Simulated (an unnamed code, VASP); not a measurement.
# Cross-check of HoSb between VASP and the unnamed code, part 2 of 3

Wanted: the spread between two codes on one cell, functional and k mesh.  Other levels of theory on this material are compared in a session of their own.

VASP 6.6.1 and the unnamed code.

So far. Step 2 (VASP: band structure, r2SCAN): At this level the cell is under a pressure of 2.2 GPa, so at these settings it is away from equilibrium.

In doubt: a part-filled 4f shell, where there is one, can sit in one of many states, so energies may not be the lowest and differences between runs may mislead; derivatives with an open 4f shell can jump between states, which bears on forces and vibrations.

## 3. The unnamed code: band structure, r2SCAN

Level of this step: the unnamed code beside VASP: Kohn-Sham DFT, plane waves, r2SCAN (unnamed code).

The unnamed code runs on its default PAW (the set named soft_2) files.

The same cell, functional, mesh and smearing now go to the unnamed code, which takes its cutoff from its data sets.

The input, input.yaml:

```yaml
crystal:
  lattice:
    - [0.0, 3.065, 3.065]
    - [3.065, 0.0, 3.065]
    - [3.065, 3.065, 0.0]
  atoms:
    - { symbol: Ho, position: [0.0, 0.0, 0.0], spin: 4.0 }
    - { symbol: Sb, position: [0.5, 0.5, 0.5] }
hamiltonian:
  xc: r2scan
  pseudopotentials: { kind: paw }
magnetization:
  spin_polarized: true
kpoints:
  mp_grid: { grid: [4, 4, 4] }
  band_path:
    path:
      - [0.0, 0.0, 0.0]
      - [0.16667, 0.0, 0.16667]
      - [0.33333, 0.0, 0.33333]
      - [0.5, 0.0, 0.5]
      - [0.5, 0.08333, 0.58333]
      - [0.5, 0.18333, 0.68333]
      - [0.5, 0.25, 0.75]
      - [0.45, 0.3, 0.75]
      - [0.40833, 0.34167, 0.75]
      - [0.35, 0.35, 0.7]
      - [0.225, 0.225, 0.45]
      - [0.075, 0.075, 0.15]
      - [0.03333, 0.03333, 0.03333]
      - [0.23333, 0.23333, 0.23333]
      - [0.4, 0.4, 0.4]
      - [0.51667, 0.46667, 0.51667]
      - [0.55833, 0.38333, 0.55833]
      - [0.60833, 0.28333, 0.60833]
      - [0.60833, 0.25, 0.64167]
      - [0.55833, 0.25, 0.69167]
      - [0.51667, 0.25, 0.73333]
      - [0.5, 0.3, 0.7]
      - [0.5, 0.38333, 0.61667]
      - [0.5, 0.48333, 0.51667]
      - [0.475, 0.475, 0.55]
      - [0.425, 0.425, 0.65]
      - [0.38333, 0.38333, 0.73333]
      - [0.59167, 0.18333, 0.59167]
      - [0.55, 0.1, 0.55]
      - [0.5, 0.0, 0.5]
    npoints: 1
scf:
  occupations: { method: gaussian, width: 0.02 }
  n_extra_bands: 11
output:
  forces: true
  stress: true
  eigenvalues: true
```

Launch:

```console
> dft run input.yaml --threads 2 --pin off --max-ram 4608MiB --backend cpu --events-out ev --progress --plain --runs-dir out
```

Numbers of over 12 decimals in the logs are rounded to 6 here.

The log of the run:

```text
scf.n_extra_bands = 11 over 18 filled bands (N_el = 36.0): the run solves 29 bands
Engine: dft, aarch64-unknown-linux-gnu
Pseudopotentials: kind: paw
Pseudopotential: Ho, paw, valence charge 21, recommended cutoff 500 eV (meta_gga), Ho.paw
Pseudopotential: Sb, paw, valence charge 15, recommended cutoff 500 eV (meta_gga), Sb.paw
Functional definition: r2SCAN
  parameter k0 = 0.174
  parameter k1 = 0.065
  parameter a1 = 4.9479
  exchange = r2scan_x(k0 = k0, k1 = k1, a1 = a1)
  correlation = r2scan_c
Crystal: 2 atoms, lattice volume = 57.587 Å³
Basis set: ecut = 500 eV, 1459 PW (Γ), exchange–correlation on 128×128×128 points (64 copies of the dense FFT grid, shifted against one another)
Bands: 29, of which v1, the nominal top of the filled ones, is band 18 counted from 1 (17 counted from 0)
Symmetry: 48 space group operations
Space group: Fm-3m (ITA 225), of the structure as read, at distance tolerance 3.9e-5 Å
Magnetic group: BNS 225.116 (UNI 1618), of the structure as read, at distance tolerance 3.9e-5 Å
k-points: 8 of 64
Non-local potential: Ho, projectors of the file, l = 0: 3, l = 1: 2, l = 2: 2, l = 3: 3
Non-local potential: Sb, projectors of the file, l = 0: 2, l = 1: 2, l = 2: 2, l = 3: 2
PAW form: soft (Blöchl's): semilocal exchange-correlation on the pseudo side does not see the compensation charge
PAW frozen core: Ho, regenerated for the run's functional (the file was generated under x = pbe(κ = 0.804, μ = 0.219515), c = pbe(β = 0.066725))
PAW frozen core: Sb, regenerated for the run's functional (the file was generated under x = pbe(κ = 0.804, μ = 0.219515), c = pbe(β = 0.066725))
PAW one-centre angular grid: Ho, 2702 points (default); XC on 160 Gauss nodes
PAW one-centre angular grid: Sb, 590 points (default); XC on 160 Gauss nodes
Initial density: superposition of atomic densities (chi_scale 0.1, normalization cell, long waves kept (reshape's long-wave potential 0.00 eV rms))
Starting moments: Σ|m| = 4 μB on 1 of 2 sites
Initial wavefunctions: pseudopotential atomic-orbital guess
Functional: x = r2scan, c = r2scan; τ floored in thin density (d = 2e-4 eV/Å³)
SCF iter   1: F=—  HF=-17831.569440 eV  |F-HF|=—  |Δ(HF+E_count)|=         —  Δρ=2.68e-2 (↑2.63e-2 ↓2.68e-2)  dr2=1.81e0  dr2_τ=1.66e-2  dr2_m=5.88e-2  M=3.625 μB ∫|m|=3.650 μB  β_m=1.00  ethr=3.10e-3  ⟨swp⟩=5.0  Hψ=1998  notcnv=0
Mixer restart at iter 1: flushing history
preconditioner: auto → none  [insulator: Δε(μ)=0.020 eV  Ē_g=19.029 eV  σ=0.020 eV  W_gap=0.51  n_scr=14 (ndim 8)  ℏωp=28.5 eV  f_vac=0.000  D(μ)=17.45/eV (n_scr^D=410)  ε∞_Penn≈3.2]
SCF iter   2: F=—  HF=-17832.155980 eV  |F-HF|=—  |Δ(HF+E_count)|=   5.87e-1  Δρ=2.10e-2 (↑1.14e-2 ↓2.10e-2)  dr2=1.91e-1  dr2_τ=4.14e-3  dr2_m=4.91e-2  M=3.773 μB ∫|m|=3.787 μB  β_m=1.00  ethr=3.10e-3  ⟨swp⟩=3.5  Hψ=1123  notcnv=0  defer=54  κ⁻¹=1.0e0(r=1)
preconditioner: auto → Kerker (q_TF=auto, 2.523 Å⁻¹)  [metal: Δε(μ)=0.006 eV  Ē_g=19.614 eV  σ=0.020 eV  W_gap=0.16  n_scr=14 (ndim 8)  ℏωp=28.5 eV  f_vac=0.000  D(μ)=17.08/eV (n_scr^D=386)]
spin=Collinear: Kerker preconditioning applied to the charge; magnetization (m = ρ↑ − ρ↓) channel mixes plain (no charge-response kernel on spin).
SCF iter   3: F=—  HF=-17833.842321 eV  |F-HF|=—  |Δ(HF+E_count)|=         —  Δρ=1.55e-2 (↑1.00e-2 ↓1.55e-2)  dr2=1.49e-1  dr2_τ=1.43e-3  dr2_m=1.89e-2  M=3.906 μB ∫|m|=3.921 μB  β_m=1.00  ethr=5.31e-4  ⟨swp⟩=2.8  Hψ=896  notcnv=0  defer=54
Mixer restart at iter 3: flushing history
SCF iter   4: F=—  HF=-17833.599771 eV  |F-HF|=—  |Δ(HF+E_count)|=   2.43e-1  Δρ=8.58e-3 (↑3.80e-3 ↓8.58e-3)  dr2=6.27e-2  dr2_τ=3.46e-4  dr2_m=1.17e-2  M=3.906 μB ∫|m|=3.916 μB  β_m=1.00  ethr=1.39e-4  ⟨swp⟩=3.3  Hψ=1137  notcnv=0  defer=54
SCF iter   5: F=—  HF=-17833.595503 eV  |F-HF|=—  |Δ(HF+E_count)|=   4.27e-3  Δρ=8.11e-3 (↑4.20e-3 ↓8.11e-3)  dr2=9.44e-2  dr2_τ=2.18e-4  dr2_m=2.54e-3  M=3.935 μB ∫|m|=3.944 μB  β_m=1.00  ethr=1.39e-4  ⟨swp⟩=2.6  Hψ=958  notcnv=0  defer=52  κ⁻¹=1.0e0(r=1)
SCF iter   6: F=—  HF=-17833.588066 eV  |F-HF|=—  |Δ(HF+E_count)|=   7.44e-3  Δρ=8.40e-3 (↑4.19e-3 ↓8.40e-3)  dr2=9.77e-2  dr2_τ=2.89e-4  dr2_m=2.98e-3  M=3.927 μB ∫|m|=3.936 μB  β_m=1.00  ethr=1.39e-4  ⟨swp⟩=1.4  Hψ=483  notcnv=0  defer=52  κ⁻¹=4.8e-3(r=2)
SCF iter   7: F=—  HF=-17833.718068 eV  |F-HF|=—  |Δ(HF+E_count)|=   1.30e-1  Δρ=2.35e-3 (↑2.35e-3 ↓1.97e-3)  dr2=1.27e-2  dr2_τ=1.00e-4  dr2_m=6.34e-4  M=4.000 μB ∫|m|=4.024 μB  β_m=1.00  ethr=1.39e-4  ⟨swp⟩=3.8  Hψ=1044  notcnv=0  defer=52  κ⁻¹=2.5e-4(r=3)
SCF iter   8: F=—  HF=-17833.722822 eV  |F-HF|=—  |Δ(HF+E_count)|=   4.75e-3  Δρ=1.24e-3 (↑9.35e-4 ↓1.24e-3)  dr2=4.17e-3  dr2_τ=4.96e-5  dr2_m=4.22e-5  M=4.000 μB ∫|m|=4.038 μB  β_m=1.00  ethr=3.53e-5  ⟨swp⟩=2.9  Hψ=1052  notcnv=0  defer=70  κ⁻¹=2.4e-4(r=4)
[...]
SCF 1 converged in 30 iterations: F = -17833.723317 eV  dr2 = 2.60e-8
  greatest PAW one-centre occupation: 0.993 electrons in one spin orbital (limit 2), on the Sb atom at site 1 (counted from 0), in its partial waves of l = 2
Symmetry: 24 space group operations
Initial density: read from a saved state, or passed on in memory by an earlier SCF of this step, an earlier step, the calling program or the single point that the run made first
Starting moments: Σ|m| = 4 μB on 1 of 2 sites; this step starts from the density that it was given
[...]
preconditioner: auto → none  [insulator: Δε(μ)=0.289 eV  Ē_g=20.104 eV  σ=0.020 eV  W_gap=1.00  n_scr=14 (ndim 8)  ℏωp=28.5 eV  f_vac=0.000  D(μ)=0.00/eV (n_scr^D=0)  ε∞_Penn≈3.0]
[...]
SCF iter   5: F=—  HF=-17833.727742 eV  |F-HF|=—  |Δ(HF+E_count)|=   1.95e-7  Δρ=7.43e-6 (↑1.24e-6 ↓7.43e-6)  dr2=3.96e-8  dr2_τ=5.76e-11  dr2_m=8.17e-9  M=4.000 μB ∫|m|=4.041 μB  ethr=2.78e-10  ⟨swp⟩=2.5  Hψ=1306  notcnv=0
SCF iter   6: F=-17833.727742 eV  HF=-17833.727742 eV  |F-HF|=2.91e-11  |Δ(HF+E_count)|=   9.49e-9  Δρ=4.99e-7 (↑3.90e-7 ↓4.99e-7)  dr2=7.01e-11  dr2_τ=8.02e-12  dr2_m=5.92e-11  M=4.000 μB ∫|m|=4.041 μB  ethr=2.20e-10  ⟨swp⟩=1.7  Hψ=1180  notcnv=0
SCF iter   7: F=-17833.727742 eV  HF=-17833.727742 eV  |F-HF|=3.64e-11  |Δ(HF+E_count)|=  4.00e-11  Δρ=5.03e-7 (↑4.47e-7 ↓5.03e-7)  dr2=7.18e-11  dr2_τ=1.09e-11  dr2_m=6.64e-11  M=4.000 μB ∫|m|=4.041 μB  ethr=1.00e-12  ⟨swp⟩=1.7  Hψ=1614  notcnv=0
SCF 2 converged in 7 iterations: F = -17833.727742 eV  dr2 = 7.18e-11
Initial wavefunctions: those read from a saved state, or passed on in memory by an earlier step or the calling program
iter 1 solved again at ethr=1.00e-12 eV; its pass at ethr=3.10e-3 eV (dr2=7.31e-11 eV) is discarded
SCF iter   1: F=-17833.727742 eV  HF=-17833.727742 eV  |F-HF|=4.37e-11  |Δ(HF+E_count)|=         —  Δρ=5.03e-7 (↑4.47e-7 ↓5.03e-7)  dr2=7.17e-11  dr2_τ=1.09e-11  dr2_m=6.65e-11  M=4.000 μB ∫|m|=4.041 μB  β_m=1.20  ethr=1.00e-12  ⟨swp⟩=2.7  Hψ=1957  notcnv=0
preconditioner: auto → none  [insulator: Δε(μ)=0.292 eV  Ē_g=20.107 eV  σ=0.020 eV  W_gap=1.00  n_scr=14 (ndim 8)  ℏωp=28.5 eV  f_vac=0.000  D(μ)=0.00/eV (n_scr^D=0)  ε∞_Penn≈3.0]
SCF iter   2: F=-17833.727742 eV  HF=-17833.727742 eV  |F-HF|=3.64e-11  |Δ(HF+E_count)|=  2.18e-11  Δρ=2.24e-7 (↑2.24e-7 ↓2.20e-7)  dr2=2.97e-11  dr2_τ=2.06e-12  dr2_m=8.48e-13  M=4.000 μB ∫|m|=4.041 μB  ethr=1.00e-12  ⟨swp⟩=4.7  Hψ=1404  notcnv=0
SCF 3 converged in 2 iterations: F = -17833.727742 eV  dr2 = 2.97e-11
Symmetry: 6 space group operations
k-points: 14 of 64
iter 1 solved again at ethr=2.78e-10 eV; its pass at ethr=2.78e-6 eV (dr2=3.57e-7 eV) is discarded
SCF iter   1: F=-17833.727742 eV  HF=-17833.727742 eV  |F-HF|=2.91e-11  |Δ(HF+E_count)|=         —  Δρ=2.24e-7 (↑2.24e-7 ↓2.20e-7)  dr2=3.16e-11  dr2_τ=2.07e-12  dr2_m=6.72e-13  M=4.000 μB ∫|m|=4.041 μB  ethr=2.78e-10  ⟨swp⟩=2.0  Hψ=8789  notcnv=0
eigensolver tolerance schedule: the retry pair's looser diagonalisation over-reported the residual by 9729.73 of it (diagonalisation noise at an unbounded share of the residual, at the tolerance the schedule requests for it); recorded, not acted on — ethr = c·dr2/N_el stays at c = 1.0e-1
SCF iter   2: F=-17833.727733 eV  HF=-17833.727734 eV  |F-HF|=3.97e-7  |Δ(HF+E_count)|=   8.58e-6  Δρ=3.08e-5 (↑9.18e-6 ↓3.08e-5)  dr2=5.93e-7  dr2_τ=4.60e-9  dr2_m=9.34e-8  M=4.000 μB ∫|m|=4.041 μB  ethr=2.78e-6  ⟨swp⟩=1.9  Hψ=2887  notcnv=0
SCF iter   3: F=-17833.727739 eV  HF=-17833.727739 eV  |F-HF|=8.71e-9  |Δ(HF+E_count)|=   5.84e-6  Δρ=1.92e-6 (↑1.19e-6 ↓1.92e-6)  dr2=2.40e-9  dr2_τ=2.82e-10  dr2_m=4.05e-10  M=4.000 μB ∫|m|=4.041 μB  ethr=2.78e-10  ⟨swp⟩=2.0  Hψ=2252  notcnv=0
an SCF along what the orbitals of the run's state read of its open shells (or to have them read: on a GPU, or by another smearing), with 42 of the crystal's symmetry operations given up (14 k-points in place of 8), reached no lower state that the run goes on to. This is no proof of a minimum
NSCF: frozen V_eff on 30 k-points
SCF converged after 2 iterations
Stability not told: the SCF's own minimisation came to no verdict on its close; the lowest value that the minimisation read is 2.7e-2 (residual 1.2e-4): no lower mode is shown, and none is ruled out
Magnetization: 4.0000 μB (20.0000 up, 16.0000 down)
Absolute magnetization: 4.0326 μB (∫|ρ↑−ρ↓|, with the PAW one-centre terms)
Spin contamination: 0.0189 ħ² per cell (⟨S²⟩ above its minimum at these occupations)
Per-site moments (μB) at R_I (Å): [(3.939158, 1.2643125), (-0.014768, 1.2643125)]
Free energy (F): -17833.727742 eV
Harris-Foulkes:  -17833.727742 eV  (|F-HF|=3.64e-11)
Internal energy: -17833.727742 eV  (E = F + TS)
E sigma→0 (E₀):  -17833.727742 eV
Fermi energy:    11.647453 eV
--- Per-component energies (eV) ---
  E_band       = -185.119621
  E_kinetic    = 583.069414
  E_local      = -5423.319474  (includes V_loc(G=0)·N_el)
  E_nonlocal   = 969.579032
  E_hartree    = 2359.823671
  E_xc         = -318.919546
  E_vxc        = -357.017115  (∫ρ·V_xc dr)
  E_paw        = -11612.258071  (= ΣΔE_a)
  E_vpaw       = -697.996873  (= ΣTr[D̂ρ^β])
  E_aug_tail   = 0.000022  (compensation charges beyond the density's cutoff)
  E_vtau       = 20.918240  (kinetic-family band-sum trace: ∫τ·v_τ [+ j·A + Jᵃ·Aᵃ] dr)
  E_ewald      = -4392.772597
  E_core_change = 1.069808  (= ΣΔE_core)
  E_smearing   = -0.000000  (= −TS)
  E_closure    = 0.000000  (closes the sum)
  Σ components = -17833.727742   (vs F -17833.727742, Δ=0.00e0)
--- Forces (eV/Å), atoms counted from 1 ---
  atom   1  Ho     0.00000000    -0.00000000     0.00000000
  atom   2  Sb     0.00000000     0.00000000     0.00000000
  max |Σ_I F_I| component: 1.13e-28 eV/Å
--- Stress (GPa, compression-positive) ---
        2.166573      -0.000000      -0.000000
       -0.000000       2.166573       0.000000
       -0.000000      -0.000000       2.166573
  P = ⅓ Tr σ = 2.1666 GPa (21.666 kbar)
--- Band table (eV; the first three rows and the last of 16) ---
  k-point 0 ↑: bands = [... 14 lower, 7.2901, 7.2901, 7.2901, 12.6755, 12.6755, 12.6755, 13.1872, 13.1872, ... 7 higher]
  k-point 1 ↑: bands = [... 14 lower, 7.2811, 7.2811, 7.2893, 9.3615, 10.6954, 10.6954, 14.0404, 14.0404, ... 7 higher]
  k-point 2 ↑: bands = [... 14 lower, 7.1750, 7.2742, 7.2742, 7.3007, 9.8402, 9.8402, 15.3106, 15.3106, ... 7 higher]
  k-point 7 ↓: bands = [... 14 lower, 9.4437, 9.6188, 11.9648, 11.9850, 12.0246, 12.6897, 15.0016, 15.0312, ... 7 higher]
```

The job ended after 41 s (2 threads of Arm Neoverse V1, shared host; peak memory 0.54 GiB).

## 4. Differences

Known differences besides the potentials themselves: VASP keeps PBE cores, the unnamed code makes them for the functional; the data sets hold 36 valence electrons in the unnamed code (default PAW (the set named soft_2) files) and 26 in VASP; the cutoff is 500 eV in the unnamed code and 450 eV in VASP; site moments are counted in spheres of each program's own size. Total energies have different zeros and are not compared.

Both answers:

```csv
quantity,unnamed code,VASP,difference
pressure (GPa),2.17,2.18,-0.02
total moment (μB),4.00,4.00,0.00
moment on Ho1 (μB),3.94,3.84,+0.10
```

VASP's last cycles still show a density residual of 2e-03, so its state may not be settled. The unnamed code's pressure holds a Pulay correction of 0.02 GPa; VASP's holds none.

## 5. The unnamed code: band structure, PBEsol, spin-orbit coupling

With cell and atoms fixed, the geometry can't cause a difference; cores, projectors, grids and the points listed under the comparison can.

input.yaml: that of step 3 with these lines changed.

```diff
@@ -6,11 +6,12 @@
   atoms:
-    - { symbol: Ho, position: [0.0, 0.0, 0.0], spin: 4.0 }
+    - { symbol: Ho, position: [0.0, 0.0, 0.0], spin: 4.0, spin_axis: [4.0, 0.0, 0.0] }
     - { symbol: Sb, position: [0.5, 0.5, 0.5] }
 hamiltonian:
-  xc: r2scan
-  pseudopotentials: { kind: paw }
+  xc: pbesol
+  pseudopotentials: { kind: paw_fr }
 magnetization:
-  spin_polarized: true
+  noncollinear: true
+  spin_orbit: true
 kpoints:
-  mp_grid: { grid: [4, 4, 4] }
+  mp_grid: { grid: [5, 5, 5] }
   band_path:
@@ -50,3 +51,3 @@
   occupations: { method: gaussian, width: 0.02 }
-  n_extra_bands: 11
+  n_extra_bands: 14
 output:
@@ -55 +56,5 @@
   eigenvalues: true
+  write_density: true
+  write_potential: true
+  elf: true
+  volumetric_format: npy
```

The log of the run:

```text
[...]
k-point 1: bands = [... 32 lower, 10.8461, 10.8754, 11.0878, 11.2148, 11.5844, 11.7826, 11.8435, 11.9023, ... 10 higher]
  k-point 2: bands = [... 32 lower, 10.2524, 10.6050, 10.7075, 10.7772, 11.3102, 11.5547, 11.6733, 11.8208, ... 10 higher]
  k-point 17: bands = [... 32 lower, 9.9843, 10.5968, 10.7019, 10.8847, 11.2882, 11.5734, 11.6589, 11.8472, ... 10 higher]
[key lines of the parts left out:]
SCF converged after 23 iterations
Magnetization: |M| = 3.5253 μB,  M = (+3.5253, +0.0000, +0.0000) μB
Free energy (F): -17633.294723 eV
Fermi energy:    11.294224 eV
P = ⅓ Tr σ = 0.2567 GPa (2.567 kbar)
```

It took 42 s on 2 threads; peak memory 0.56 GiB.

(Part 2 of 3 ends here.)

[Lines on the potential files, build, host, timing and source positions are cut from VASP's logs without a mark.]

[Logs are printed without paths, hosts, clocks, repeated set-up lines and the standing remarks that a program may print on its own settings, such as how far it seeks lower states.]

[Hosts, paths, dates, database ids (printed as entryN), source tags and the programs' standing remarks are cut or masked in the printed files.]
